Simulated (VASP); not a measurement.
# Li3ClO (Pm-3m) in VASP: single point with PBEsol

Aim: the single point of Li3ClO with PBEsol.

Program: VASP 6.6.1. These are calculated values, not measurements. Logs are shortened: lines on timing, memory, paths and dates and some standing lists are left out, and cuts for length are marked.

### Step 1. The structure

The structure is cubic, space group Pm-3m (No. 221). Conventional cell: a = 3.908 Å, b = 3.908 Å, c = 3.908 Å, α = 90.00°, β = 90.00°, γ = 90.00°. Li (site symmetry 4/mmm) is surrounded by 2 O at 1.95 Å. Cl (site symmetry m-3m) is surrounded by 12 Li at 2.76 Å. O (site symmetry m-3m) is surrounded by 6 Li at 1.95 Å.

The cell comes from a database or a generator and needn't be the stable form of this composition.

### Step 2. Single point, PBEsol

INCAR reads:

```
SYSTEM = Li3ClO
PREC = Accurate ; ENCUT = 520
EDIFF = 1E-6 ; ISMEAR = -1
SIGMA = 0.01 ; LREAL = .FALSE.
LASPH = .TRUE. ; NELM = 60
ALGO = Normal ; ISIF = 2
LWAVE = .FALSE. ; LCHARG = .FALSE.
GGA = PS ; NBANDS = 19
```

KPOINTS reads:

```
regular mesh
0
G
  6 6 6
  0 0 0
```

POSCAR reads:

```
Li3ClO
1.0
    3.9083370000      0.0000000000      0.0000000000
    0.0000000000      3.9083370000      0.0000000000
    0.0000000000      0.0000000000      3.9083370000
Li Cl O
3 1 1
Direct
    0.0000000000      0.5000000000      0.5000000000
    0.5000000000      0.0000000000      0.5000000000
    0.5000000000      0.5000000000      0.0000000000
    0.0000000000      0.0000000000      0.0000000000
    0.5000000000      0.5000000000      0.5000000000
```

Potentials or basis: VASP PAW PBE potentials, release 64 (Li_sv, Cl, O).

Started as:

```console
cat potpaw_PBE.64/Li_sv/POTCAR potpaw_PBE.64/Cl/POTCAR potpaw_PBE.64/O/POTCAR > POTCAR
mpirun -np 1 vasp_std > vasp.out
```

OUTCAR:

```text
SYSTEM = Li3ClO
   PREC = Accurate
   ENCUT = 520
   EDIFF = 1E-6
   ISMEAR = -1
   LREAL = .FALSE.
   LASPH = .TRUE.
   NELM = 60
   ISIF = 2
   GGA = PS

 ion  position               nearest neighbor table
   1  0.000  0.500  0.500-   5 1.95   5 1.95
   2  0.500  0.000  0.500-   5 1.95   5 1.95
   3  0.500  0.500  0.000-   5 1.95   5 1.95
   4  0.000  0.000  0.000-
   5  0.500  0.500  0.500-   1 1.95   2 1.95   3 1.95   3 1.95   2 1.95   1 1.95

  LATTYP: Found a simple cubic cell.
 ALAT       =     3.9083370000

  Lattice vectors:

 A1 = (   3.9083370000,   0.0000000000,   0.0000000000)
 A2 = (   0.0000000000,   3.9083370000,   0.0000000000)
 A3 = (   0.0000000000,   0.0000000000,   3.9083370000)

Analysis of symmetry for initial positions (statically):
=====================================================================
 Subroutine PRICEL returns:
 Original cell was already a primitive cell.

 Routine SETGRP: Setting up the symmetry group for a
 simple cubic supercell.

 Subroutine GETGRP returns: Found 48 space group operations
 (whereof 48 operations were pure point group operations)
 out of a pool of 48 trial point group operations.

The static configuration has the point symmetry O_h .

Analysis of symmetry for dynamics (positions and initial velocities):
=====================================================================
 Subroutine PRICEL returns:
 Original cell was already a primitive cell.

 Routine SETGRP: Setting up the symmetry group for a
 simple cubic supercell.

 Subroutine GETGRP returns: Found 48 space group operations
 (whereof 48 operations were pure point group operations)
 out of a pool of 48 trial point group operations.

The dynamic configuration has the point symmetry O_h .

 Subroutine INISYM returns: Found 48 space group operations
 (whereof 48 operations are pure point group operations),
 and found     1 'primitive' translations

----------------------------------------------------------------------------------------

                                     Primitive cell

  volume of cell :      59.7002

  direct lattice vectors                    reciprocal lattice vectors
     3.908337000  0.000000000  0.000000000     0.255863299  0.000000000  0.000000000
     0.000000000  3.908337000  0.000000000     0.000000000  0.255863299  0.000000000
     0.000000000  0.000000000  3.908337000     0.000000000  0.000000000  0.255863299

  length of vectors
     3.908337000  3.908337000  3.908337000     0.255863299  0.255863299  0.255863299

  position of ions in fractional coordinates (direct lattice)
     0.000000000  0.500000000  0.500000000
     0.500000000  0.000000000  0.500000000
     0.500000000  0.500000000  0.000000000
     0.000000000  0.000000000  0.000000000
     0.500000000  0.500000000  0.500000000

  ion indices of the primitive-cell ions
   primitive index   ion index
                 1           1
                 2           2
                 3           3
                 4           4
                 5           5

----------------------------------------------------------------------------------------

 KPOINTS: regular mesh

Automatic generation of k-mesh.
 Grid dimensions read from file:
 generate k-points for:    6    6    6

 Generating k-lattice:

  Cartesian coordinates                     Fractional coordinates (reciprocal lattice)
     0.042643883  0.000000000  0.000000000     0.166666667  0.000000000  0.000000000
     0.000000000  0.042643883  0.000000000     0.000000000  0.166666667  0.000000000
     0.000000000  0.000000000  0.042643883     0.000000000  0.000000000  0.166666667

  Length of vectors
     0.042643883  0.042643883  0.042643883

  Shift w.r.t. Gamma in fractional coordinates (k-lattice)
     0.000000000  0.000000000  0.000000000

 Subroutine IBZKPT returns following result:
 ===========================================

 Found     20 irreducible k-points:

 Following reciprocal coordinates:
            Coordinates               Weight
  0.000000  0.000000  0.000000      1.000000
  0.166667  0.000000  0.000000      6.000000
  0.333333  0.000000  0.000000      6.000000
  0.500000  0.000000  0.000000      3.000000
  0.166667  0.166667  0.000000     12.000000
  0.333333  0.166667  0.000000     24.000000
[... 12 lines left out ...]
  0.500000  0.500000  0.333333      6.000000
  0.500000  0.500000  0.500000      1.000000
   k-points           NKPTS =     20   k-points in BZ     NKDIM =     20   number of bands    NBANDS=     19
   number of dos      NEDOS =    301   number of ions     NIONS =      5
   total plane-waves  NPLWV =  27000
   dimension x,y,z NGX =    30 NGY =   30 NGZ =   30
   dimension x,y,z NGXF=    60 NGYF=   60 NGZF=   60
   ions per type =               3   1   1
   NGX,Y,Z   is equivalent  to a cutoff of  12.76, 12.76, 12.76 a.u.
   NGXF,Y,Z  is equivalent  to a cutoff of  25.52, 25.52, 25.52 a.u.
 SYSTEM =  Li3ClO
   PREC   = accura    normal or accurate (medium, high low for compatibility)
   ISTART =      0    job   : 0-new  1-cont  2-samecut
   ICHARG =      2    charge: 1-file 2-atom 10-const
   ISPIN  =      1    spin polarized calculation?
   LNONCOLLINEAR =      F non collinear calculations
   LSORBIT =      F    spin-orbit coupling
   LASPH  =      T    aspherical Exc in radial PAW
   ENCUT  =  520.0 eV  38.22 Ry    6.18 a.u.   7.27  7.27  7.27*2*pi/ulx,y,z
   NELM   =     60;   NELMIN=  2; NELMDL= -5     # of ELM steps
   EDIFF  = 0.1E-05   stopping-criterion for ELM
   LREAL  =      F    real-space projection
   EDIFFG = 0.1E-04   stopping-criterion for IOM
   NSW    =      0    number of steps for IOM
   IBRION =     -1    ionic relax: 0-MD 1-quasi-New 2-CG
   NFREE  =      0    steps in history (QN), initial steepest desc. (CG)
   ISIF   =      2    stress and relaxation
   ISYM   =      2    0-nonsym 1-usesym 2-fastsym
   POTIM  = 0.5000    time-step for ionic-motion
   TEBEG  =    0.0;   TEEND  =   0.0 temperature during run
   PSTRESS=    0.0 pullay stress
   NELECT =      22.0000    total number of electrons
   NUPDOWN=      -1.0000    fix difference up-down
   EMIN   =  10.00;   EMAX   =-10.00  energy-range for DOS
   EFERMI =   0.00;   METHOD = LEGACY
   ISMEAR =    -1;   SIGMA  =   0.01  broadening in eV -4-tet -1-fermi 0-gaus
   EFERMI_NEDOS =   21; number of points for ismear=-14 and -15
   IALGO  =     38    algorithm
   IMIX   =      4    mixing-type and parameters
     AMIX     =   0.40;   BMIX     =  1.00
     AMIX_MAG =   1.60;   BMIX_MAG =  1.00
  volume/ion in A,a.u.               =      11.94        80.58
  Fermi-wavevector in a.u.,A,eV,Ry     =   1.173700  2.217971 18.742996  1.377571
  Thomas-Fermi vector in A             =   2.310109
   LORBIT       =      0    0 simple, 1 ext, 2 COOP (PROOUT), +10 PAW based schemes
   GGA     = PS    functional components
   LHFCALC =     F    Hartree Fock is set to
   AEXX    =    0.0000 exact exchange contribution
   IVDW    =     0    specifies the selected vdW correction
   LEPSILON=     F    determine dielectric tensor
   LRPA    =     F    only Hartree local field effects (RPA)
 non-spin polarized calculation
  energy-cutoff  :      520.00
  volume of cell :       59.70
 maximum number of plane-waves:      1640
 NGX is ok and might be reduce to    30
   NGX = 15   NGY = 15   NGZ = 15

 number of electron      21.9999974 magnetization

 Free energy of the ion-electron system (eV)
  ---------------------------------------------------
  ext. energy  EPLUGINS =         0.00000000
  ---------------------------------------------------
  free energy    TOTEN  =       -22.30069803 eV

  energy without entropy =      -22.30069803  energy(sigma->0) =      -22.30069803

 E-fermi :   1.9604     XC(G=0):  -9.2678

 val. band max:        1.6259664069   @ k =   0.5000   0.5000   0.0000
 cond. band min:       6.2380705477   @ k =   0.0000   0.0000   0.0000
 fundamental gap:      4.6121041408
 Fermi energy:         1.9603970120

 k-point     1 :       0.0000    0.0000    0.0000
  band No.  band energies     occupation
      1     -41.2150      2.00000
      2     -41.1455      2.00000
      3     -41.1455      2.00000
      4     -13.4048      2.00000
      5     -12.5338      2.00000
      6      -1.3520      2.00000
[... 11 lines left out ...]
     18      13.7135      0.00000
     19      13.7135      0.00000

 k-point     2 :       0.1667    0.0000    0.0000
  band No.  band energies     occupation
      1     -41.2107      2.00000
      2     -41.1496      2.00000
      3     -41.1456      2.00000
      4     -13.3550      2.00000
      5     -12.5906      2.00000
      6      -1.4814      2.00000
[... 11 lines left out ...]
     18      13.2134      0.00000
     19      13.2134      0.00000

 k-point     3 :       0.3333    0.0000    0.0000
  band No.  band energies     occupation
      1     -41.1999      2.00000
      2     -41.1598      2.00000
      3     -41.1454      2.00000
      4     -13.2260      2.00000
      5     -12.7320      2.00000
      6      -1.7602      2.00000
[... 11 lines left out ...]
     18      12.7256      0.00000
     19      13.2337      0.00000

 k-point     4 :       0.5000    0.0000    0.0000
  band No.  band energies     occupation
      1     -41.1916      2.00000
      2     -41.1678      2.00000
      3     -41.1453      2.00000
      4     -13.1216      2.00000
      5     -12.8422      2.00000
      6      -1.9044      2.00000
[... 319 lines left out ...]
     18      14.3493      0.00000
     19      16.0433      0.00000

 k-point    19 :       0.5000    0.5000    0.3333
  band No.  band energies     occupation
      1     -41.1672      2.00000
      2     -41.1671      2.00000
      3     -41.1671      2.00000
      4     -13.2330      2.00000
      5     -12.6147      2.00000
      6      -2.0610      2.00000
[... 11 lines left out ...]
     18      13.5502      0.00000
     19      16.5408      0.00000

 k-point    20 :       0.5000    0.5000    0.5000
  band No.  band energies     occupation
      1     -41.1671      2.00000
      2     -41.1671      2.00000
      3     -41.1671      2.00000
      4     -13.2501      2.00000
      5     -12.5793      2.00000
      6      -1.9625      2.00000
[... 11 lines left out ...]
     18      12.3757      0.00000
     19      16.9370      0.00000

------------------------ aborting loop because EDIFF is reached ----------------------------------------

  FORCE on cell =-STRESS in cart. coord.  units (eV):
  Direction    XX          YY          ZZ          XY          YZ          ZX
  --------------------------------------------------------------------------------------
  -------------------------------------------------------------------------------------
  Total       -0.9805893     -0.9805893     -0.9805893      0.0000000      0.0000000      0.0000000
  in kB      -26.3161114    -26.3161114    -26.3161114      0.0000000      0.0000000      0.0000000
  external PRESSURE =     -26.3161114 kB  Pullay stress =       0.0000000 kB

 VOLUME and BASIS-vectors are now :
 -----------------------------------------------------------------------------
  energy-cutoff  :      520.00
  volume of cell :       59.70
      direct lattice vectors                 reciprocal lattice vectors
     3.908337000  0.000000000  0.000000000     0.255863299  0.000000000  0.000000000
     0.000000000  3.908337000  0.000000000     0.000000000  0.255863299  0.000000000
     0.000000000  0.000000000  3.908337000     0.000000000  0.000000000  0.255863299

 POSITION                                       TOTAL-FORCE (eV/Angst)
 -----------------------------------------------------------------------------------
      0.00000      1.95417      1.95417         0.000000      0.000000      0.000000
      1.95417      0.00000      1.95417         0.000000      0.000000      0.000000
      1.95417      1.95417      0.00000         0.000000      0.000000      0.000000
      0.00000      0.00000      0.00000         0.000000      0.000000      0.000000
      1.95417      1.95417      1.95417         0.000000      0.000000      0.000000
 -----------------------------------------------------------------------------------
    total drift:                                0.000000      0.000000      0.000000

  FREE ENERGIE OF THE ION-ELECTRON SYSTEM (eV)
  ---------------------------------------------------
  free  energy   TOTEN  =       -22.3006980309 eV

  energy  without entropy=      -22.3006980309  energy(sigma->0) =      -22.30069803
```

It took 18 s on 1 thread of AMD EPYC 7R13 (Zen 3), shared host; peak memory 0.14 GiB.

What came out:

```
Free energy            : -22.3007 eV
Band gap on the k mesh : 4.61 eV, indirect (least direct gap 4.70 eV)
```

Caveat: the cutoff is under 1.25 times the usual one of these potentials, so pressure, stress and relaxed cells hold a basis-set (Pulay) error; the PAW data sets were made with another functional, which shifts forces and pressure a little. A k mesh can miss the band edges.
